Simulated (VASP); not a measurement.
# A VASP study of Sr2CuO3 (r2SCAN + rVV10): structure first, properties next, part 2 of 4

How well does r2SCAN + rVV10 reproduce what experiment finds for Sr2CuO3? The cell is relaxed first, and properties follow on it. The start is a cell from a database of measured crystal structures.

VASP 6.6.1; r2SCAN with rVV10, no spin polarisation; plane waves and PAW (Sr_sv, Cu, O).

So far: Starting point; Relaxing cell and atoms (r2SCAN + rVV10).

### 2. Relaxing cell and atoms (r2SCAN + rVV10) (continued)

From OUTCAR (step 2):

```text
ion  position               nearest neighbor table
   1  0.148  0.648  0.500-   4 2.52   6 2.56   6 2.56   5 2.62   5 2.62   5 2.62   5 2.62   3 3.22
                             3 3.22   3 3.22   3 3.22   2 3.69   2 3.69   2 3.69   2 3.69   2 3.75
   2  0.852  0.352  0.500-   5 2.52   6 2.56   6 2.56   4 2.62   4 2.62   4 2.62   4 2.62   3 3.22
                             3 3.22   3 3.22   3 3.22   1 3.69   1 3.69   1 3.69   1 3.69   1 3.75
   3  0.500  0.000  0.500-   4 1.95   5 1.95   6 1.96   6 1.96   1 3.22   2 3.22   1 3.22   2 3.22
                             2 3.22   1 3.22   1 3.22   2 3.22
   4  0.346  0.846  0.500-   3 1.95   1 2.52   2 2.62   2 2.62   2 2.62   2 2.62
   5  0.654  0.154  0.500-   3 1.95   2 2.52   1 2.62   1 2.62   1 2.62   1 2.62
   6  0.000  0.000  0.000-   3 1.96   3 1.96   1 2.56   1 2.56   2 2.56   2 2.56

  LATTYP: Found a body centered orthorhombic cell.
 ALAT       =     3.4850000000
 B/A-ratio  =     1.1225251076
 C/A-ratio  =     3.6407460545

 Subroutine GETGRP returns: Found  8 space group operations
 (whereof  8 operations were pure point group operations)

The static configuration has the point symmetry D_2h.

 Found    125 irreducible k-points:

   k-points           NKPTS =    125   k-points in BZ     NKDIM =    125   number of bands    NBANDS=     30

   dimension x,y,z NGX =    54 NGY =   54 NGZ =   54
   dimension x,y,z NGXF=   108 NGYF=  108 NGZF=  108

   ENCUT  =  520.0 eV  38.22 Ry    6.18 a.u.  12.76 12.76 12.76*2*pi/ulx,y,z

   NELECT =      49.0000    total number of electrons

 k-points in reciprocal lattice and weights: Automatic mesh
   0.00000000  0.00000000  0.00000000       0.001
   0.11111111 -0.00000000  0.00000000       0.005
   0.22222222  0.00000000  0.00000000       0.005
   0.33333333  0.00000000  0.00000000       0.005
   0.44444444  0.00000000  0.00000000       0.005
  -0.00000000  0.11111111  0.00000000       0.005
   0.11111111  0.11111111  0.00000000       0.011
   0.22222222  0.11111111  0.00000000       0.011
   0.33333333  0.11111111 -0.00000000       0.011
[...]
0.44444444 -0.44444444  0.44444444       0.003
  -0.44444444 -0.44444444  0.44444444       0.003

 average (electrostatic) potential at core
       1 -40.2553       2 -40.2553       3 -73.3232       4 -74.2241       5 -74.2241
       6 -74.6946

 E-fermi :   3.7544

 k-point     1 :       0.0000    0.0000    0.0000
  band No.  band energies     occupation
    ...
     21       1.6922      2.00000
     22       1.8944      2.00000
     23       2.0291      2.00000
     24       2.2641      2.00000
     25       2.3428      2.00000
     26       5.7071      0.00000
     27       7.2039      0.00000
     28       8.0293      0.00000
     29       9.7225      0.00000
     30       9.7568      0.00000

 k-point     2 :       0.1111   -0.0000    0.0000
  band No.  band energies     occupation
    ...
     21       1.5970      2.00000
     22       1.6429      2.00000
     23       1.9744      2.00000
     24       2.2286      2.00000
     25       2.8541      2.00000
     26       5.9321      0.00000
     27       7.3713      0.00000
     28       8.2782      0.00000
     29       9.6549      0.00000
     30       9.9388      0.00000

 k-point     3 :       0.2222    0.0000    0.0000
  band No.  band energies     occupation
    ...
     21       1.7128      2.00000
     22       1.7151      2.00000
     23       1.8807      2.00000
     24       2.1476      2.00000
     25       3.6203      1.99985
     26       6.5483      0.00000
     27       7.8753      0.00000
     28       8.8261      0.00000
     29       9.5751      0.00000
     30      10.2650      0.00000

  Total        0.0058827     -0.0339953     -0.0404273      0.0000000      0.0000000      0.0000000
  in kB        0.1091082     -0.6305268     -0.7498233      0.0000000      0.0000000      0.0000000
  external PRESSURE =      -0.4237473 kB  Pullay stress =       0.0000000 kB

  energy-cutoff  :      520.00
  volume of cell :       86.38
      direct lattice vectors                 reciprocal lattice vectors
    -1.747514569  1.960673852  6.302898865     0.000000000  0.255014366  0.079328577
     1.747514569 -1.960673852  6.302898865     0.286120648  0.000000000  0.079328577
     1.747514569  1.960673852 -6.302898865     0.286120648  0.255014366  0.000000000

 POSITION                                       TOTAL-FORCE (eV/Angst)
 -----------------------------------------------------------------------------------
      1.74751     -0.00000      1.85153        -0.000000     -0.000000      0.005911
      0.00000      1.96067      4.45137         0.000000      0.000000     -0.005911
      0.00000      1.96067      0.00000        -0.000000      0.000000      0.000000
      1.74751      0.00000      4.35759         0.000000      0.000000     -0.006581
      0.00000      1.96067      1.94531        -0.000000     -0.000000      0.006581
     -0.00000      0.00000      0.00000        -0.000000      0.000000      0.000000
 -----------------------------------------------------------------------------------
    total drift:                               -0.000000     -0.000000      0.000000

  FREE ENERGIE OF THE ION-ELECTRON SYSTEM (eV)
  ---------------------------------------------------
  free  energy   TOTEN  =       -71.5812207813 eV

  energy  without entropy=      -71.5775400677  energy(sigma->0) =      -71.57938042

 reached required accuracy - stopping structural energy minimisation

 total charge
# of ion       s       p       d       tot
------------------------------------------
    1        2.010   5.897   0.240   8.147
    2        2.010   5.897   0.240   8.147
    3        0.421   0.438   9.123   9.982
    4        1.558   3.440   0.000   4.998
    5        1.558   3.440   0.000   4.998
    6        1.568   3.456   0.000   5.024
--------------------------------------------------
tot          9.125  22.568   9.602  41.295

[... 3 further parts left out ...]
```

CONTCAR:

```
Sr2CuO3
   1.00000000000000
    -1.7475145688723555    1.9606738518854230    6.3028988651165561
     1.7475145688723555   -1.9606738518854230    6.3028988651165561
     1.7475145688723555    1.9606738518854230   -6.3028988651165561
  Sr              Cu              O
     2     1     3
Direct
     0.1468790849314734    0.6468790849314735    0.5000000000000000
     0.8531209150685265    0.3531209150685266    0.5000000000000000
     0.5000000000000000    0.0000000000000000    0.5000000000000000
     0.3456815664877352    0.8456815664877352    0.5000000000000000
     0.6543184335122648    0.1543184335122648    0.5000000000000000
     0.0000000000000000    0.0000000000000000    0.0000000000000000
```

This run has no spin polarisation, although Cu can carry a moment. Its electron count is odd, so without a moment it is a metal by construction. The PAW data sets were made with PBE, which is usual practice but a small mismatch for other functionals. Oxides and halides of Cu are often magnetic insulators, and a metal at this level, without U or exact exchange, may be an artefact. The run keeps the 8 symmetry operations of its start, so it cannot find a distortion of lower symmetry.

Relaxation path:

```csv
step,energy less that of the first step (eV),largest force (eV/Å),pressure (GPa),volume (Å³)
1,0.0000,0.1270,-0.24,86.49
2,-0.0032,0.0375,0.15,86.22
3,-0.0033,0.0380,0.32,86.14
4,-0.0036,0.0116,-0.15,86.47
5,-0.0037,0.0066,-0.04,86.38
```

```csv
"conventional cell, symmetrised",before,after,change
a (Å),3.485,3.495,+0.3 %
b (Å),3.912,3.921,+0.2 %
c (Å),12.688,12.606,-0.6 %
volume (Å³/atom),14.41,14.40,-0.1 %
```

The relaxed structure:

```xyz
6
Lattice="-1.7475 1.9607 6.3029 1.7475 -1.9607 6.3029 1.7475 1.9607 -6.3029" Properties=species:S:1:pos:R:3 pbc="T T T"
Sr    1.7475    0.0000    1.8515
Sr    0.0000    1.9607    4.4514
Cu    0.0000    1.9607    0.0000
O     1.7475    0.0000    4.3576
O     0.0000    1.9607    1.9453
O     0.0000    0.0000    0.0000
```

Numbers from this step:

```yaml
electrons: 49
bands: 30
irreducible_k_points: 125
symmetry_operations: 8
free_energy_toten: -71.5812 eV
energy_at_zero_smearing: -71.5794 eV
fermi_energy: 3.754 eV
pressure: -0.04237 GPa
metallic: yes
scf_cycles_over_all_ionic_steps: 53
```

It ends with a largest force of 0.007 eV/Å and a pressure of -0.04 GPa. The volume lies -0.1 % from that of the database's start, which holds the thermal and zero-point expansion of its experiment.

### 3. Single point with fields (r2SCAN + rVV10)

The relaxed cell gets a fresh self-consistent run, on a basis set for its own volume, to fix the density and to check the remaining stress.

INCAR

```
SYSTEM = Sr2CuO3
PREC = Accurate
ENCUT = 520
EDIFF = 1E-06
NELM = 100
ISMEAR = 0
SIGMA = 0.05
LREAL = .FALSE.
ALGO = Normal
METAGGA = R2SCAN
LUSE_VDW = .TRUE.
IVDW_NL = 2
BPARAM = 11.95
CPARAM = 0.0093
LASPH = .TRUE.
NBANDS = 30
LORBIT = 11
LWAVE = .FALSE.
LCHARG = .TRUE.
ISIF = 2
LELF = .TRUE.
LVHAR = .TRUE.
```

POSCAR

```
Sr2CuO3
1.0
   -1.7475145689      1.9606738519      6.3028988651
    1.7475145689     -1.9606738519      6.3028988651
    1.7475145689      1.9606738519     -6.3028988651
Sr Cu O
2 1 3
Direct
    0.1468790849      0.6468790849      0.5000000000
    0.8531209151      0.3531209151      0.5000000000
    0.5000000000      0.0000000000      0.5000000000
    0.3456815665      0.8456815665      0.5000000000
    0.6543184335      0.1543184335      0.5000000000
    0.0000000000      0.0000000000      0.0000000000
```

KPOINTS

```
Automatic mesh
0
Gamma
9 9 9
0 0 0
```

The projector-augmented-wave data sets are Sr_sv, Cu and O (PBE family, release 64).

Run with:

```sh
mpirun -np 4 vasp_std
```

What it wrote:

```text
[banner, memory and clock lines left out]
running    4 mpi-ranks, on    1 nodes
 distrk:  each k-point on    4 cores,    1 groups
 distr:  one band on    1 cores,    4 groups

 POSCAR found type information on POSCAR SrCuO
 POSCAR found :  3 types and       6 ions
 [... a notice as in an earlier step ...]

 [... a notice as in an earlier step ...]

 LDA part: xc-table for (None), standard interpolation
|                                                                             |
|           W    W    AA    RRRRR   N    N  II  N    N   GGGG   !!!           |
|           W    W   A  A   R    R  NN   N  II  NN   N  G    G  !!!           |
|           W    W  A    A  R    R  N N  N  II  N N  N  G       !!!           |
|           W WW W  AAAAAA  RRRRR   N  N N  II  N  N N  G  GGG   !            |
|           WW  WW  A    A  R   R   N   NN  II  N   NN  G    G                |
|           W    W  A    A  R    R  N    N  II  N    N   GGGG   !!!           |
|                                                                             |
|     The number of bands has been changed from the values supplied in        |
|     The orbitals not found in the WAVECAR file will be initialized with     |
|     random numbers, which is usually adequate. For correlated               |
|     calculations, however, you should redo the groundstate calculation.     |
|     I found NBANDS = 30. Now, NBANDS = 32.                                  |
|                                                                             |

 POSCAR, INCAR and KPOINTS ok, starting setup
 FFT: planning ... GRIDC
 FFT: planning ... GRID_SOFT
 FFT: planning ... GRID
 WAVECAR not read
 entering main loop
       N       E                     dE             d eps       ncg     rms          rms(c)
Total rVV10 correction in eV:      1.1322463    50.0463718
DAV:   1     0.423993932358E+03    0.42399E+03   -0.23597E+04  8032   0.174E+03
DAV:   2    -0.402210906196E+02   -0.46422E+03   -0.42704E+03  8976   0.439E+02
DAV:   3    -0.931573648825E+02   -0.52936E+02   -0.51630E+02 12064   0.141E+02
DAV:   4    -0.957045087781E+02   -0.25471E+01   -0.25081E+01 12768   0.270E+01
DAV:   5    -0.958214896076E+02   -0.11698E+00   -0.11690E+00 11616   0.471E+00    0.332E+01
Total rVV10 correction in eV:      1.1629397    50.0463721
DAV:   6    -0.800768879931E+02    0.15745E+02   -0.11853E+02 11008   0.165E+02    0.241E+01
Total rVV10 correction in eV:      1.1895255    50.0463726
DAV:   7    -0.715347665958E+02    0.85421E+01   -0.27740E+01 11800   0.890E+01    0.137E+01
Total rVV10 correction in eV:      1.2322992    50.0463725
DAV:   8    -0.721745755393E+02   -0.63981E+00   -0.75230E+00 11720   0.798E+01    0.732E+00
Total rVV10 correction in eV:      1.2436224    50.0463723
DAV:   9    -0.716250772192E+02    0.54950E+00   -0.43987E+00 10960   0.512E+01    0.253E+00
Total rVV10 correction in eV:      1.2456880    50.0463724
DAV:  10    -0.715774366380E+02    0.47641E-01   -0.69607E-01 12880   0.172E+01    0.111E+00
Total rVV10 correction in eV:      1.2456390    50.0463724
DAV:  11    -0.715883814687E+02   -0.10945E-01   -0.92570E-02  9432   0.137E+00    0.131E+00
Total rVV10 correction in eV:      1.2448527    50.0463724
DAV:  12    -0.715876789279E+02    0.70254E-03   -0.81050E-03 11904   0.628E-01    0.128E+00
Total rVV10 correction in eV:      1.2456006    50.0463724
DAV:  13    -0.715861907374E+02    0.14882E-02   -0.52222E-02 12872   0.594E+00    0.103E+00
Total rVV10 correction in eV:      1.2484674    50.0463724
DAV:  14    -0.715846464355E+02    0.15443E-02   -0.83779E-03 10392   0.677E-01    0.766E-01
Total rVV10 correction in eV:      1.2487801    50.0463724
DAV:  15    -0.715825107494E+02    0.21357E-02   -0.29955E-03 10936   0.308E-01    0.539E-01
Total rVV10 correction in eV:      1.2489531    50.0463724
DAV:  16    -0.715820301740E+02    0.48058E-03   -0.34732E-04 12192   0.149E-01    0.463E-01
Total rVV10 correction in eV:      1.2489155    50.0463724
DAV:  17    -0.715818750007E+02    0.15517E-03   -0.50076E-05 12288   0.166E-01    0.395E-01
Total rVV10 correction in eV:      1.2491560    50.0463724
DAV:  18    -0.715814154176E+02    0.45958E-03   -0.50386E-04 11432   0.139E-01    0.265E-01
Total rVV10 correction in eV:      1.2492479    50.0463724
DAV:  19    -0.715812538346E+02    0.16158E-03   -0.16217E-04 11464   0.777E-02    0.193E-01
Total rVV10 correction in eV:      1.2492955    50.0463724
DAV:  20    -0.715811985952E+02    0.55239E-04   -0.28938E-05 11744   0.406E-02    0.153E-01
Total rVV10 correction in eV:      1.2493897    50.0463724
DAV:  21    -0.715811269012E+02    0.71694E-04   -0.11829E-04 11320   0.803E-02    0.688E-02
Total rVV10 correction in eV:      1.2494335    50.0463724
DAV:  22    -0.715811115389E+02    0.15362E-04   -0.31155E-05 11816   0.351E-02    0.347E-02
Total rVV10 correction in eV:      1.2494475    50.0463724
DAV:  23    -0.715811090885E+02    0.24505E-05   -0.18718E-06  7584   0.988E-03    0.229E-02
Total rVV10 correction in eV:      1.2494599    50.0463724
DAV:  24    -0.715811081490E+02    0.93950E-06   -0.22629E-06  7528   0.941E-03
Total rVV10 correction in eV:      1.2495308    50.0463724
Total rVV10 correction in eV:      1.2494723    50.0463724
   1 F= -.71581108E+02 E0= -.71579268E+02  d E =-.368076E-02
```

Run time: 22 min. Hardware: 4 MPI ranks of Intel Xeon 6975P-C (Granite Rapids), shared host; peak memory 1.9 GiB.

From OUTCAR (step 3):

```text
  LATTYP: Found a body centered orthorhombic cell.
 ALAT       =     3.4950291378
 B/A-ratio  =     1.1219785442
 C/A-ratio  =     3.6067790090

The static configuration has the point symmetry D_2h.

 Found    125 irreducible k-points:

   k-points           NKPTS =    125   k-points in BZ     NKDIM =    125   number of bands    NBANDS=     32

   ENCUT  =  520.0 eV  38.22 Ry    6.18 a.u.  12.70 12.70 12.70*2*pi/ulx,y,z

   NELECT =      49.0000    total number of electrons

 E-fermi :   3.7536

 k-point     1 :       0.0000    0.0000    0.0000
  band No.  band energies     occupation
    ...
     21       1.6919      2.00000
     22       1.8940      2.00000
     23       2.0287      2.00000
     24       2.2636      2.00000
     25       2.3420      2.00000
     26       5.7066      0.00000
     27       7.2040      0.00000
     28       8.0292      0.00000
     29       9.7225      0.00000
     30       9.7568      0.00000
    ...

 k-point     2 :       0.1111   -0.0000    0.0000
  band No.  band energies     occupation
    ...
     21       1.5962      2.00000
     22       1.6425      2.00000
     23       1.9739      2.00000
     24       2.2281      2.00000
     25       2.8534      2.00000
     26       5.9317      0.00000
     27       7.3714      0.00000
     28       8.2780      0.00000
     29       9.6549      0.00000
     30       9.9388      0.00000
    ...

  Total        0.0431214      0.0036937     -0.0196282      0.0000000      0.0000000      0.0000000
  in kB        0.7997924      0.0685095     -0.3640523      0.0000000      0.0000000      0.0000000
  external PRESSURE =       0.1680832 kB  Pullay stress =       0.0000000 kB

 POSITION                                       TOTAL-FORCE (eV/Angst)
 -----------------------------------------------------------------------------------
      1.74751      0.00000      1.85153        -0.000000      0.000000      0.006439
     -0.00000      1.96067      4.45137         0.000000     -0.000000     -0.006439
      0.00000      1.96067      0.00000         0.000000      0.000000      0.000000
      1.74751      0.00000      4.35759        -0.000000     -0.000000     -0.006906
     -0.00000      1.96067      1.94531         0.000000      0.000000      0.006906
      0.00000      0.00000      0.00000         0.000000      0.000000      0.000000
 -----------------------------------------------------------------------------------
    total drift:                                0.000000      0.000000     -0.000000

  FREE ENERGIE OF THE ION-ELECTRON SYSTEM (eV)
  ---------------------------------------------------
  free  energy   TOTEN  =       -71.5811081490 eV

  energy  without entropy=      -71.5774273848  energy(sigma->0) =      -71.57926777

[... 4 parts as in an earlier step ...]

[... 7 further parts left out ...]
```

Numbers from this step:

* SCF cycles: 24
* bands: 32
* free energy (TOTEN): -71.5811 eV
* energy at zero smearing: -71.5793 eV
* pressure: 0.01681 GPa

Valence electrons inside each PAW sphere by angular momentum. Sphere charges, by row:

```csv
atom,s (e),p (e),d (e),tot (e)
Sr1,2.01,5.897,0.24,8.147
Sr2,2.01,5.897,0.24,8.147
Cu3,0.421,0.438,9.123,9.982
O4,1.558,3.44,0,4.998
O5,1.558,3.44,0,4.998
O6,1.568,3.456,0,5.024
```

ELF in the ac plane of the conventional cell at fractional y = 0.500, with atoms of Sr and Cu and O within 0.2 Å of it. It is the smooth field of the valence electrons, not physical close to the nuclei.

Ten even steps from '0' (0.01) to '9' (0.83), each cell a mean:
```
00122210122200
33222100012223
88864200135788
58997300148997
89986200147899
43321000012334
66531000002456
89995100027998
67996100027997
99852133213689
43225899974224
00379986899520
00258998998410
76423678742256
89973111115898
67997100038997
89984000016899
43310000001234
66543100023556
79986300147998
68996300147997
77653100024567
11221100111211
00122211122200
```
Columns run along a (3.5 Å), rows up along c (12.6 Å), edges of the conventional cell, whose origin can differ from the input's. Atoms in or near the plane, at fractional coordinates: Sr at (0.00, 0.65), Sr at (0.00, 0.35), Cu at (0.00, 0.00), O at (0.00, 0.85), O at (0.00, 0.15), O at (0.50, 0.50).

Electrostatic potential energy in the ac plane of the conventional cell at fractional y = 0.500, with atoms of Sr and Cu and O within 0.2 Å of it. With pseudopotentials it is smooth inside the atoms' cores, unlike the true potential.

Ten even steps from '0' (-50 eV) to '9' (3 eV), each cell a mean:
```
01369999998531
67899999999976
45899999999975
00599999999820
35899999999974
99999999999999
77889999998877
55678899987655
34567899987654
56678999998766
88899987899988
99998300059999
99999521279999
77889999999877
55678999987665
34567899987654
56678999988765
88899999999888
89999999999999
12799999999951
00599999999830
67999999999987
45789999999864
00368999998520
```
Columns run along a (3.5 Å; values clipped at the 3rd and 97th percentile), rows up along c (12.6 Å), edges of the conventional cell, whose origin can differ from the input's. Atoms in or near the plane, at fractional coordinates: Sr at (0.00, 0.65), Sr at (0.00, 0.35), Cu at (0.00, 0.00), O at (0.00, 0.85), O at (0.00, 0.15), O at (0.50, 0.50).

Valence density in the ac plane of the conventional cell at fractional y = 0.500, with atoms of Sr and Cu and O within 0.2 Å of it. It is the smooth field of the valence electrons, not physical close to the nuclei.

Ten steps, logarithmic in the rise over the least value, from '0' (0 e/Å³) to '9' (13 e/Å³), each cell a mean:
```
98631000012478
43221000001234
65431000012356
88642100012478
66431000012356
22110000000122
43310000001233
66542000013466
66643100013566
65432111112455
22222455432222
00124688764210
00124677753210
33222333322233
66542111113456
66653100013566
65532000012455
32210000000122
33210000001233
77532000012467
87632100012468
54321000001245
55321000001245
99742100012589
```
Columns run along a (3.5 Å), rows up along c (12.6 Å), edges of the conventional cell, whose origin can differ from the input's. Atoms in or near the plane, at fractional coordinates: Sr at (0.00, 0.65), Sr at (0.00, 0.35), Cu at (0.00, 0.00), O at (0.00, 0.85), O at (0.00, 0.15), O at (0.50, 0.50).

In this run the pressure is 0.02 GPa, small enough to go on.

(Part 2 of 4 ends here.)

[Lines on the potential files, build, host, timing and source positions are cut from VASP's logs without a mark.]

[Logs are printed without paths, hosts, clocks, repeated set-up lines and the standing remarks that a program may print on its own settings, such as how far it seeks lower states.]

[Hosts, paths, dates, database ids (printed as entryN), source tags and the programs' standing remarks are cut or masked in the printed files.]

[A measured line is paired with the nearest computed mode of its activity, which favours agreement.]

[In band tables of VASP the shares of atoms and orbitals are scaled to a sum of 1 inside the atoms' spheres.]
